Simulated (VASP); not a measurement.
# LaCu2 (P6/mmm) in VASP: a series of runs, part 2 of 2

VASP 6.6.1. Earlier steps stand in the parts before.

### Step 3. Single point, r2SCAN

This run uses another cell than the first one, of 19.41 Å³/atom.

Input file POSCAR:

```
LaCu2
1.0
    4.2093940489      0.0000000029      0.0000000000
   -2.1046970270      3.6454421795      0.0000000000
    0.0000000000      0.0000000000      3.7951659200
La Cu
1 2
Direct
    0.0000000000      0.0000000000      0.0000000000
    0.3333333333      0.6666666667      0.5000000000
    0.6666666667      0.3333333333      0.5000000000
```

Input file INCAR.step1:

```
PREC     = Accurate       # precision mode
ENCUT    = 520            # plane-wave cutoff, eV
ISMEAR   = -1             # smearing method
SIGMA    = 0.1            # smearing width, eV
LREAL    = F              # projectors in reciprocal space
LASPH    = T              # aspherical terms in the spheres
NELM     = 80             # most SCF steps
NBANDS   = 24             # bands
GGA      = PE             # functional
ALGO     = Normal         # electronic algorithm
EDIFF    = 1E-4           # SCF threshold, eV
LWAVE    = T              # write WAVECAR
LCHARG   = F              # write CHGCAR
```

Input file INCAR.step2:

```
PREC     = Accurate       # precision mode
ENCUT    = 520            # plane-wave cutoff, eV
EDIFF    = 1E-6           # SCF threshold, eV
ISMEAR   = -1             # smearing method
SIGMA    = 0.1            # smearing width, eV
LREAL    = F              # projectors in reciprocal space
LASPH    = T              # aspherical terms in the spheres
NELM     = 80             # most SCF steps
ALGO     = Normal         # electronic algorithm
ISIF     = 2              # what is computed and relaxed
LWAVE    = F              # write WAVECAR
LCHARG   = F              # write CHGCAR
METAGGA  = R2SCAN         # meta-GGA
LMIXTAU  = T            
NBANDS   = 24             # bands
ISTART   = 1
```

Input file KPOINTS:

```
Automatic mesh
0
Gamma
  9 9 9
```

Potentials or basis: VASP PAW PBE potentials, release 64 (La, Cu).

Command:

```sh
$ cat potpaw_PBE.64/La/POTCAR potpaw_PBE.64/Cu/POTCAR > POTCAR
$ cp INCAR.step1 INCAR
$ mpirun -np 1 vasp_std > vasp.out
$ cp INCAR.step2 INCAR
$ mpirun -np 1 vasp_std > vasp.out
```

It took 6.7 min on 1 thread of Oxide Virtual Turin-like, shared host; peak memory 0.21 GiB.

Results (log left out):

| Property | Result |
| --- | --- |
| Free energy | -51.9716 eV |
| Pressure | 5.2 GPa |
| Band gap on the k mesh | zero (an odd number of electrons rules out a gap without spin polarisation) |

Stress tensor (GPa, compression positive):
```
5.76 0.00 0.00
0.00 5.76 0.00
0.00 0.00 4.12
```

Levels at points of the mesh, in eV from the Fermi level:
```csv
k point,band 12,band 13,band 14,band 15,band 16,band 17,band 18,band 19,band 20,band 21
"(0.00, 0.00, 0.00)",-3.45,-3.15,-3.01,-3.01,0.25,0.25,0.66,2.03,2.07,2.51
```

Caveat: the cell stands under pressure; the PAW data sets were made with another functional, which shifts forces and pressure a little; spin-orbit coupling is left out, which moves the levels of the heavy elements.

### Step 4. Single point, r2SCAN

This run uses another cell than the first one, of 19.83 Å³/atom.

Input file POSCAR:

```
LaCu2
1.0
    4.2390386509     -0.0000000029      0.0000000000
   -2.1195193229      3.6711151607      0.0000000000
    0.0000000000      0.0000000000      3.8218933200
La Cu
1 2
Direct
    0.0000000000      0.0000000000      0.0000000000
    0.3333333333      0.6666666667      0.5000000000
    0.6666666667      0.3333333333      0.5000000000
```

INCAR.step1 is that of step 3.

INCAR.step2 is that of step 3.

Input file KPOINTS:

```
regular mesh
0
Gamma
  9 9 9
```

Command:

```sh
$ cat potpaw_PBE.64/La/POTCAR potpaw_PBE.64/Cu/POTCAR > POTCAR
$ cp INCAR.step1 INCAR
$ mpirun -np 1 vasp_std > vasp.out
$ cp INCAR.step2 INCAR
$ mpirun -np 1 vasp_std > vasp.out
```

It took 4.8 min on 1 thread of Oxide Virtual Turin-like, shared host; peak memory 0.21 GiB.

The run converged. Its results:

```
Free energy            : -52.0052 eV
Pressure               : 3.4 GPa
Band gap on the k mesh : zero (an odd number of electrons rules out a gap without spin polarisation)
```

Stress tensor (GPa, compression positive):
```
3.74 0.00 0.00
0.00 3.74 0.00
0.00 0.00 2.59
```

Levels at points of the mesh, in eV from the Fermi level:
```tsv
k point	band 13	band 14	band 15	band 16	band 17	band 18	band 19	band 20
(0.00, 0.00, 0.00)	-3.10	-2.97	-2.97	0.27	0.27	0.66	1.98	2.02
```

Caveat: the cell stands under pressure; the PAW data sets were made with another functional, which shifts forces and pressure a little; spin-orbit coupling is left out, which moves the levels of the heavy elements.

### Step 5. Single point, r2SCAN

This run uses another cell than the first one, of 20.24 Å³/atom.

Input file POSCAR:

```
LaCu2
1.0
    4.2682743192      0.0000000000      0.0000000000
   -2.1341371596      3.6964339907      0.0000000000
    0.0000000000      0.0000000000      3.8482520400
La Cu
1 2
Direct
    0.0000000000      0.0000000000      0.0000000000
    0.3333333333      0.6666666667      0.5000000000
    0.6666666667      0.3333333333      0.5000000000
```

Input file INCAR.step1:

```
ALGO     = Normal         # electronic algorithm
EDIFF    = 1E-4           # SCF threshold, eV
ENCUT    = 520            # plane-wave cutoff, eV
GGA      = PE             # functional
ISMEAR   = -1             # smearing method
LASPH    = T              # aspherical terms in the spheres
LCHARG   = F              # write CHGCAR
LREAL    = F              # projectors in reciprocal space
LWAVE    = T              # write WAVECAR
NBANDS   = 24             # bands
NELM     = 80             # most SCF steps
PREC     = Accurate       # precision mode
SIGMA    = 0.1            # smearing width, eV
```

Input file INCAR.step2:

```
ALGO     = Normal         # electronic algorithm
EDIFF    = 1E-7           # SCF threshold, eV
ENCUT    = 520            # plane-wave cutoff, eV
ISIF     = 2              # what is computed and relaxed
ISMEAR   = -1             # smearing method
ISTART   = 1            
LASPH    = T              # aspherical terms in the spheres
LCHARG   = F              # write CHGCAR
LMIXTAU  = T            
LREAL    = F              # projectors in reciprocal space
LWAVE    = F              # write WAVECAR
METAGGA  = R2SCAN         # meta-GGA
NBANDS   = 24             # bands
NELM     = 80             # most SCF steps
PREC     = Accurate       # precision mode
SIGMA    = 0.1            # smearing width, eV
```

Input file KPOINTS:

```
k-points
0
Gamma
  9 9 9
```

Command:

```sh
$ cat potpaw_PBE.64/La/POTCAR potpaw_PBE.64/Cu/POTCAR > POTCAR
$ cp INCAR.step1 INCAR
$ mpirun -np 1 vasp_std > vasp.out
$ cp INCAR.step2 INCAR
$ mpirun -np 1 vasp_std > vasp.out
```

Wall time 7.1 min (1 thread of Oxide Virtual Turin-like, shared host); peak memory 0.22 GiB.

The run converged. Its results:

```yaml
Free_energy: -52.0246 eV
Pressure: 1.6 GPa
Band_gap_on_the_k_mesh: zero (an odd number of electrons rules out a gap without spin polarisation)
```

Stress tensor (GPa, compression positive):
```
1.84 0.00 0.00
0.00 1.84 0.00
0.00 0.00 1.17
```

Levels at points of the mesh, in eV from the Fermi level:
```csv
k point,band 14,band 15,band 16,band 17,band 18,band 19
"(0.00, 0.00, 0.00)",-2.92,-2.92,0.28,0.28,0.66,1.93
```

Caveat: the PAW data sets were made with another functional, which shifts forces and pressure a little; spin-orbit coupling is left out, which moves the levels of the heavy elements.

### Step 6. Single point, r2SCAN

Input file POSCAR:

```
LaCu2
1.0
    4.2971148913     -0.0000000029      0.0000000000
   -2.1485574432      3.7214106603      0.0000000000
    0.0000000000      0.0000000000      3.8742545300
La Cu
1 2
Direct
    0.0000000000      0.0000000000      0.0000000000
    0.3333333333      0.6666666667      0.5000000000
    0.6666666667      0.3333333333      0.5000000000
```

Input file INCAR.step1:

```
ALGO = Normal ; EDIFF = 1E-4
ENCUT = 520 ; GGA = PE
ISMEAR = -1 ; LASPH = True
LCHARG = False ; LREAL = False
LWAVE = True ; NBANDS = 24
NELM = 100 ; PREC = Accurate
SIGMA = 0.1
```

Input file INCAR.step2:

```
ALGO = Normal ; EDIFF = 1E-6
ENCUT = 520 ; ISIF = 2
ISMEAR = -1 ; ISTART = 1
LASPH = True ; LCHARG = True
LELF = True ; LMIXTAU = True
LREAL = False ; LVHAR = True
LWAVE = False ; METAGGA = R2SCAN
NBANDS = 24 ; NELM = 100
PREC = Accurate ; SIGMA = 0.1
```

KPOINTS is that of step 5.

Potentials or basis: VASP PAW PBE potentials, release 64 (La, Cu).

Command:

```sh
$ cat potpaw_PBE.64/La/POTCAR potpaw_PBE.64/Cu/POTCAR > POTCAR
$ cp INCAR.step1 INCAR
$ mpirun -np 1 vasp_std > vasp.out
$ cp INCAR.step2 INCAR
$ mpirun -np 1 vasp_std > vasp.out
```

Wall time 5.4 min (1 thread of Oxide Virtual Turin-like, shared host); peak memory 0.22 GiB.

It converged, with:

```
Free energy            : -52.0316 eV
Pressure               : 0.0 GPa
Band gap on the k mesh : zero (an odd number of electrons rules out a gap without spin polarisation)
```

Stress tensor (GPa, compression positive):
```
 0.13  0.00  0.00
 0.00  0.13  0.00
 0.00  0.00 -0.12
```

Levels at points of the mesh, in eV from the Fermi level:
```
           k point  band 12  band 13  band 14  band 15  band 16  band 17  band 18  band 19  band 20  band 21
(0.00, 0.00, 0.00)    -3.28    -3.00    -2.88    -2.88     0.29     0.29     0.66     1.89     1.93     2.32
```

Caveat: the PAW data sets were made with another functional, which shifts forces and pressure a little; spin-orbit coupling is left out, which moves the levels of the heavy elements.

### Step 7. Summary

| cell | k mesh | gap on the mesh (eV) | pressure (GPa) |
| --- | --- | --- | --- |
| a = 4.297, b = 4.297, c = 3.874 Å, angles 90.0, 90.0, 120.0°, 3 atoms | 8 × 8 × 8 | none | 0.1 |
| a = 4.209, b = 4.209, c = 3.795 Å, angles 90.0, 90.0, 120.0°, 3 atoms | 9 × 9 × 9 | none | 5.2 |
| a = 4.239, b = 4.239, c = 3.822 Å, angles 90.0, 90.0, 120.0°, 3 atoms | 9 × 9 × 9 | none | 3.4 |
| a = 4.268, b = 4.268, c = 3.848 Å, angles 90.0, 90.0, 120.0°, 3 atoms | 9 × 9 × 9 | none | 1.6 |
| a = 4.297, b = 4.297, c = 3.874 Å, angles 90.0, 90.0, 120.0°, 3 atoms | 9 × 9 × 9 | none | 0.0 |

Alike in all rows: task single point; level r2SCAN; potentials or basis VASP PAW PBE potentials, release 64 (La, Cu); no spin polarisation; cutoff (eV) 520; smearing fermi-dirac 0.1 eV.

Caveats: the PAW data sets were made with another functional, which shifts forces and pressure a little; spin-orbit coupling is left out, which moves the levels of the heavy elements; the cell stands under pressure (at least some runs).

Absolute energies hang on the potentials; compare differences alone.
